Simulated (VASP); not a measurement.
# KRb2RhF6 (Fm-3m) in VASP: single point with r2SCAN

Aim: the single point of KRb2RhF6 with r2SCAN.

All numbers are computed with VASP 6.6.1; they aren't measurements. Logs are shortened: lines on timing, memory, paths and dates and some standing lists are left out, and cuts for length are marked.

### Step 1. The cell of the first run

Symmetry: Fm-3m, No. 225, cubic system. The conventional cell has a = 8.900 Å, b = 8.900 Å, c = 8.900 Å, α = 90.00°, β = 90.00°, γ = 90.00°. K (site symmetry m-3m) has 6 F at 2.46 Å within 3.2 Å. F (site symmetry 4mm) has 1 Rh at 1.99 Å and 1 K at 2.46 Å within 2.6 Å. Within 2.6 Å of Rh (site symmetry m-3m) lie 6 F at 1.99 Å. Rb (site symmetry -43m) has 12 F at 3.16 Å and 4 K at 3.85 Å and 4 Rh at 3.85 Å within 4.2 Å.

### Step 2. Single point, r2SCAN

File POSCAR:

```
KRb2RhF6
1.0
    0.0000000000      4.4501850000      4.4501850000
    4.4501850000      0.0000000000      4.4501850000
    4.4501850000      4.4501850000      0.0000000000
K F Rh Rb
1 6 1 2
Direct
    0.5000000000      0.5000000000      0.5000000000
    0.7760000000      0.2240000000      0.2240000000
    0.2240000000      0.7760000000      0.2240000000
    0.2240000000      0.7760000000      0.7760000000
    0.7760000000      0.2240000000      0.7760000000
    0.2240000000      0.2240000000      0.7760000000
    0.7760000000      0.7760000000      0.2240000000
    0.0000000000      0.0000000000      0.0000000000
    0.2500000000      0.2500000000      0.2500000000
    0.7500000000      0.7500000000      0.7500000000
```

File INCAR.step1:

```
SYSTEM = KRb2RhF6
PREC     = Accurate       ! precision mode
ENCUT    = 520            ! plane-wave cutoff, eV
ISMEAR   = 0              ! smearing method
SIGMA    = 0.0865         ! smearing width, eV
LREAL    = .FALSE.        ! projectors in reciprocal space
LASPH    = .TRUE.         ! aspherical terms in the spheres
NELM     = 60             ! most SCF steps
NBANDS   = 53             ! bands
GGA      = PE             ! functional
ALGO     = Normal         ! electronic algorithm
EDIFF    = 1E-4           ! SCF threshold, eV
LWAVE    = .TRUE.         ! write WAVECAR
LCHARG   = .FALSE.        ! write CHGCAR
```

File INCAR.step2:

```
SYSTEM = KRb2RhF6
PREC     = Accurate       ! precision mode
ENCUT    = 520            ! plane-wave cutoff, eV
EDIFF    = 1E-6           ! SCF threshold, eV
ISMEAR   = 0              ! smearing method
SIGMA    = 0.0865         ! smearing width, eV
LREAL    = .FALSE.        ! projectors in reciprocal space
LASPH    = .TRUE.         ! aspherical terms in the spheres
NELM     = 60             ! most SCF steps
ALGO     = Normal         ! electronic algorithm
ISIF     = 2              ! what is computed and relaxed
LWAVE    = .FALSE.        ! write WAVECAR
LCHARG   = .FALSE.        ! write CHGCAR
METAGGA  = R2SCAN         ! meta-GGA
LMIXTAU  = .TRUE.       
NBANDS   = 53             ! bands
ISTART   = 1
```

File KPOINTS:

```
regular mesh
0
G
  5 5 5
  0 0 0
```

Potentials or basis: VASP PAW PBE potentials, release 64 (K_sv, F, Rh_pv, Rb_sv).

Started as:

```sh
> cat potpaw_PBE.64/K_sv/POTCAR potpaw_PBE.64/F/POTCAR potpaw_PBE.64/Rh_pv/POTCAR potpaw_PBE.64/Rb_sv/POTCAR > POTCAR
> cp INCAR.step1 INCAR
> mpirun -np 1 vasp_std > vasp.out
> cp INCAR.step2 INCAR
> mpirun -np 1 vasp_std > vasp.out
```

OUTCAR:

```text
SYSTEM = KRb2RhF6
   PREC = Accurate
   ENCUT = 520
   EDIFF = 1E-6
   ISMEAR = 0
   LREAL = .FALSE.
   LASPH = .TRUE.
   NELM = 60
   ISIF = 2
   METAGGA = R2SCAN
   ISTART = 1

 ion  position               nearest neighbor table
   1  0.500  0.500  0.500-   2 2.46   3 2.46   4 2.46   5 2.46   6 2.46   7 2.46   9 3.85   9 3.85
                             9 3.85  10 3.85  10 3.85  10 3.85  10 3.85   9 3.85
   2  0.776  0.224  0.224-   8 1.99   1 2.46  10 3.16  10 3.16   9 3.16   9 3.16
   3  0.224  0.776  0.224-   8 1.99   1 2.46  10 3.16  10 3.16   9 3.16   9 3.16
   4  0.224  0.776  0.776-   8 1.99   1 2.46  10 3.16  10 3.16   9 3.16   9 3.16
   5  0.776  0.224  0.776-   8 1.99   1 2.46  10 3.16  10 3.16   9 3.16   9 3.16
   6  0.224  0.224  0.776-   8 1.99   1 2.46  10 3.16  10 3.16   9 3.16   9 3.16
   7  0.776  0.776  0.224-   8 1.99   1 2.46  10 3.16  10 3.16   9 3.16   9 3.16
   8  0.000  0.000  0.000-   2 1.99   3 1.99   4 1.99   5 1.99   6 1.99   7 1.99  10 3.85  10 3.85
                            10 3.85   9 3.85   9 3.85   9 3.85  10 3.85   9 3.85
   9  0.250  0.250  0.250-   2 3.16   5 3.16   7 3.16   3 3.16   4 3.16   7 3.16   4 3.16   5 3.16
                             6 3.16   2 3.16   3 3.16   6 3.16   8 3.85   8 3.85   8 3.85   1 3.85
  10  0.750  0.750  0.750-   4 3.16   5 3.16   7 3.16   2 3.16   3 3.16   7 3.16   2 3.16   5 3.16
                             6 3.16   3 3.16   4 3.16   6 3.16   1 3.85   8 3.85   8 3.85   1 3.85

  LATTYP: Found a face centered cubic cell.
 ALAT       =     8.9003700000

  Lattice vectors:

 A1 = (   0.0000000000,   4.4501850000,   4.4501850000)
 A2 = (   4.4501850000,   0.0000000000,   4.4501850000)
 A3 = (   4.4501850000,   4.4501850000,   0.0000000000)

Analysis of symmetry for initial positions (statically):
=====================================================================
 Subroutine PRICEL returns:
 Original cell was already a primitive cell.

 Routine SETGRP: Setting up the symmetry group for a
 face centered cubic supercell.

 Subroutine GETGRP returns: Found 48 space group operations
 (whereof 48 operations were pure point group operations)
 out of a pool of 48 trial point group operations.

The static configuration has the point symmetry O_h .

Analysis of symmetry for dynamics (positions and initial velocities):
=====================================================================
 Subroutine PRICEL returns:
 Original cell was already a primitive cell.

 Routine SETGRP: Setting up the symmetry group for a
 face centered cubic supercell.

 Subroutine GETGRP returns: Found 48 space group operations
 (whereof 48 operations were pure point group operations)
 out of a pool of 48 trial point group operations.

The dynamic configuration has the point symmetry O_h .

 Subroutine INISYM returns: Found 48 space group operations
 (whereof 48 operations are pure point group operations),
 and found     1 'primitive' translations

----------------------------------------------------------------------------------------

                                     Primitive cell

  volume of cell :     176.2642

  direct lattice vectors                    reciprocal lattice vectors
     0.000000000  4.450185000  4.450185000    -0.112354880  0.112354880  0.112354880
     4.450185000  0.000000000  4.450185000     0.112354880 -0.112354880  0.112354880
     4.450185000  4.450185000  0.000000000     0.112354880  0.112354880 -0.112354880

  length of vectors
     6.293511982  6.293511982  6.293511982     0.194604360  0.194604360  0.194604360

  position of ions in fractional coordinates (direct lattice)
     0.500000000  0.500000000  0.500000000
     0.776000000  0.224000000  0.224000000
     0.224000000  0.776000000  0.224000000
     0.224000000  0.776000000  0.776000000
     0.776000000  0.224000000  0.776000000
     0.224000000  0.224000000  0.776000000
     0.776000000  0.776000000  0.224000000
     0.000000000  0.000000000  0.000000000
     0.250000000  0.250000000  0.250000000
     0.750000000  0.750000000  0.750000000

  ion indices of the primitive-cell ions
   primitive index   ion index
                 1           1
                 2           2
                 3           3
                 4           4
                 5           5
                 6           6
                 7           7
                 8           8
                 9           9
                10          10

----------------------------------------------------------------------------------------

 KPOINTS: regular mesh

Automatic generation of k-mesh.
 Grid dimensions read from file:
 generate k-points for:    5    5    5

 Generating k-lattice:

  Cartesian coordinates                     Fractional coordinates (reciprocal lattice)
    -0.022470976  0.022470976  0.022470976     0.200000000  0.000000000  0.000000000
     0.022470976 -0.022470976  0.022470976     0.000000000  0.200000000  0.000000000
     0.022470976  0.022470976 -0.022470976     0.000000000  0.000000000  0.200000000

  Length of vectors
     0.038920872  0.038920872  0.038920872

  Shift w.r.t. Gamma in fractional coordinates (k-lattice)
     0.000000000  0.000000000  0.000000000

 Subroutine IBZKPT returns following result:
 ===========================================

 Found     10 irreducible k-points:

 Following reciprocal coordinates:
            Coordinates               Weight
  0.000000  0.000000  0.000000      1.000000
  0.200000  0.000000  0.000000      8.000000
  0.400000  0.000000  0.000000      8.000000
  0.200000  0.200000  0.000000      6.000000
  0.400000  0.200000  0.000000     24.000000
 -0.400000  0.200000  0.000000     24.000000
 -0.200000  0.200000  0.000000     12.000000
  0.400000  0.400000  0.000000      6.000000
 -0.400000  0.400000  0.000000     12.000000
 -0.400000  0.400000  0.200000     24.000000
   k-points           NKPTS =     10   k-points in BZ     NKDIM =     10   number of bands    NBANDS=     53
   number of dos      NEDOS =    301   number of ions     NIONS =     10
   total plane-waves  NPLWV = 110592
   dimension x,y,z NGX =    48 NGY =   48 NGZ =   48
   dimension x,y,z NGXF=    96 NGYF=   96 NGZF=   96
   ions per type =               1   6   1   2
   NGX,Y,Z   is equivalent  to a cutoff of  12.68, 12.68, 12.68 a.u.
   NGXF,Y,Z  is equivalent  to a cutoff of  25.36, 25.36, 25.36 a.u.
 SYSTEM =  KRb2RhF6
   PREC   = accura    normal or accurate (medium, high low for compatibility)
   ISTART =      1    job   : 0-new  1-cont  2-samecut
   ICHARG =      0    charge: 1-file 2-atom 10-const
   ISPIN  =      1    spin polarized calculation?
   LNONCOLLINEAR =      F non collinear calculations
   LSORBIT =      F    spin-orbit coupling
   LASPH  =      T    aspherical Exc in radial PAW
   ENCUT  =  520.0 eV  38.22 Ry    6.18 a.u.  11.70 11.70 11.70*2*pi/ulx,y,z
   NELM   =     60;   NELMIN=  2; NELMDL=  0     # of ELM steps
   EDIFF  = 0.1E-05   stopping-criterion for ELM
   LREAL  =      F    real-space projection
   EDIFFG = 0.1E-04   stopping-criterion for IOM
   NSW    =      0    number of steps for IOM
   IBRION =     -1    ionic relax: 0-MD 1-quasi-New 2-CG
   NFREE  =      0    steps in history (QN), initial steepest desc. (CG)
   ISIF   =      2    stress and relaxation
   ISYM   =      2    0-nonsym 1-usesym 2-fastsym
   POTIM  = 0.5000    time-step for ionic-motion
   TEBEG  =    0.0;   TEEND  =   0.0 temperature during run
   PSTRESS=    0.0 pullay stress
   NELECT =      84.0000    total number of electrons
   NUPDOWN=      -1.0000    fix difference up-down
   EMIN   =  10.00;   EMAX   =-10.00  energy-range for DOS
   EFERMI =   0.00;   METHOD = LEGACY
   ISMEAR =     0;   SIGMA  =   0.09  broadening in eV -4-tet -1-fermi 0-gaus
   EFERMI_NEDOS =   21; number of points for ismear=-14 and -15
   IALGO  =     38    algorithm
   IMIX   =      4    mixing-type and parameters
     AMIX     =   0.40;   BMIX     =  1.00
     AMIX_MAG =   1.60;   BMIX_MAG =  1.00
  volume/ion in A,a.u.               =      17.63       118.95
  Fermi-wavevector in a.u.,A,eV,Ry     =   1.278733  2.416455 22.247675  1.635158
  Thomas-Fermi vector in A             =   2.411259
   LORBIT       =      0    0 simple, 1 ext, 2 COOP (PROOUT), +10 PAW based schemes
   METAGGA = R2SCAN    functional components
   LHFCALC =     F    Hartree Fock is set to
   AEXX    =    0.0000 exact exchange contribution
   IVDW    =     0    specifies the selected vdW correction
   LEPSILON=     F    determine dielectric tensor
   LRPA    =     F    only Hartree local field effects (RPA)
 non-spin polarized calculation
 Gauss-broadening in eV      SIGMA  =   0.09
  energy-cutoff  :      520.00
  volume of cell :      176.26
 maximum number of plane-waves:      4774
   NGX = 23   NGY = 23   NGZ = 23

 number of electron      83.9999956 magnetization

 Free energy of the ion-electron system (eV)
  ---------------------------------------------------
  ext. energy  EPLUGINS =         0.00000000
  ---------------------------------------------------
  free energy    TOTEN  =      -102.79943909 eV

  energy without entropy =     -102.79943909  energy(sigma->0) =     -102.79943909

 E-fermi :   0.4668     XC(G=0):  -9.4049

 val. band max:        0.0428819565   @ k =   0.4000   0.4000   0.0000
 cond. band min:       2.8106970791   @ k =  -0.4000   0.4000   0.0000
 fundamental gap:      2.7678151226
 Fermi energy:         0.4668072848

 k-point     1 :       0.0000    0.0000    0.0000
  band No.  band energies     occupation
      1     -47.4305      2.00000
      2     -47.4305      2.00000
      3     -47.4305      2.00000
      4     -28.9323      2.00000
      5     -26.2206      2.00000
      6     -26.1800      2.00000
[... 45 lines left out ...]
     52       8.8908      0.00000
     53       8.8908      0.00000

 k-point     2 :       0.2000    0.0000    0.0000
  band No.  band energies     occupation
      1     -47.4306      2.00000
      2     -47.4305      2.00000
      3     -47.4305      2.00000
      4     -28.9318      2.00000
      5     -26.2154      2.00000
      6     -26.1824      2.00000
[... 45 lines left out ...]
     52       8.8640      0.00000
     53       8.8640      0.00000

 k-point     3 :       0.4000    0.0000    0.0000
  band No.  band energies     occupation
      1     -47.4306      2.00000
      2     -47.4305      2.00000
      3     -47.4305      2.00000
      4     -28.9309      2.00000
      5     -26.2029      2.00000
      6     -26.1902      2.00000
[... 45 lines left out ...]
     52       8.6749      0.00000
     53       8.6777      0.00000
[... 281 lines left out ...]
 k-point     9 :      -0.4000    0.4000    0.0000
  band No.  band energies     occupation
      1     -47.4306      2.00000
      2     -47.4305      2.00000
      3     -47.4305      2.00000
      4     -28.9308      2.00000
      5     -26.1990      2.00000
      6     -26.1905      2.00000
[... 45 lines left out ...]
     52       9.2677      0.00000
     53       9.3095      0.00000

 k-point    10 :      -0.4000    0.4000    0.2000
  band No.  band energies     occupation
      1     -47.4306      2.00000
      2     -47.4305      2.00000
      3     -47.4305      2.00000
      4     -28.9308      2.00000
      5     -26.1985      2.00000
      6     -26.1916      2.00000
[... 45 lines left out ...]
     52       9.0751      0.00000
     53       9.3993      0.00000

------------------------ aborting loop because EDIFF is reached ----------------------------------------

  FORCE on cell =-STRESS in cart. coord.  units (eV):
  Direction    XX          YY          ZZ          XY          YZ          ZX
  --------------------------------------------------------------------------------------
  -------------------------------------------------------------------------------------
  Total       -0.5165484     -0.5165484     -0.5165484      0.0000000      0.0000000     -0.0000000
  in kB       -4.6952362     -4.6952362     -4.6952362      0.0000000      0.0000000     -0.0000000
  external PRESSURE =      -4.6952362 kB  Pullay stress =       0.0000000 kB

 VOLUME and BASIS-vectors are now :
 -----------------------------------------------------------------------------
  energy-cutoff  :      520.00
  volume of cell :      176.26
      direct lattice vectors                 reciprocal lattice vectors
     0.000000000  4.450185000  4.450185000    -0.112354880  0.112354880  0.112354880
     4.450185000  0.000000000  4.450185000     0.112354880 -0.112354880  0.112354880
     4.450185000  4.450185000  0.000000000     0.112354880  0.112354880 -0.112354880

 POSITION                                       TOTAL-FORCE (eV/Angst)
 -----------------------------------------------------------------------------------
      4.45019      4.45019      4.45019         0.000000     -0.000000     -0.000000
      1.99368      4.45019      4.45019        -0.231927     -0.000000     -0.000000
      4.45019      1.99368      4.45019         0.000000     -0.231927     -0.000000
      6.90669      4.45019      4.45019         0.231927     -0.000000     -0.000000
      4.45019      6.90669      4.45019         0.000000      0.231927     -0.000000
      4.45019      4.45019      1.99368         0.000000     -0.000000     -0.231927
      4.45019      4.45019      6.90669         0.000000     -0.000000      0.231927
      0.00000      0.00000      0.00000         0.000000     -0.000000     -0.000000
      2.22509      2.22509      2.22509         0.000000     -0.000000     -0.000000
      6.67528      6.67528      6.67528        -0.000000      0.000000     -0.000000
 -----------------------------------------------------------------------------------
    total drift:                                0.000000      0.000000      0.000000

  FREE ENERGIE OF THE ION-ELECTRON SYSTEM (eV)
  ---------------------------------------------------
  free  energy   TOTEN  =      -102.7994390917 eV

  energy  without entropy=     -102.7994390917  energy(sigma->0) =     -102.79943909
```

Wall time 4.9 min (1 thread of Intel Xeon Platinum 8375C at 2.90GHz (Ice Lake), shared host); peak memory 0.41 GiB.

Results:

* Free energy: -102.7994 eV
* Pressure: -0.5 GPa
* Largest force: 0.232 eV/Å
* Band gap on the k mesh: 2.77 eV

Forces on the atoms (eV/Å):
```
K    0.000  0.000  0.000
F   -0.232  0.000  0.000
F    0.000 -0.232  0.000
F    0.232  0.000  0.000
F    0.000  0.232  0.000
F    0.000  0.000 -0.232
F    0.000  0.000  0.232
Rh   0.000  0.000  0.000
Rb   0.000  0.000  0.000
Rb   0.000  0.000  0.000
```

Levels at points of the mesh, in eV from the valence-band top:
```csv
k point,band 38,band 39,band 40,band 41,band 42,band 43,band 44,band 45,band 46,band 47
"(0.00, 0.00, 0.00)",-2.97,-2.97,-0.11,-0.11,-0.11,2.85,2.85,4.68,7.16,7.16
```

Caveat: the PAW data sets were made with another functional, which shifts forces and pressure a little. r2SCAN opens gaps a little over a GGA but as a rule still falls short of measured ones.
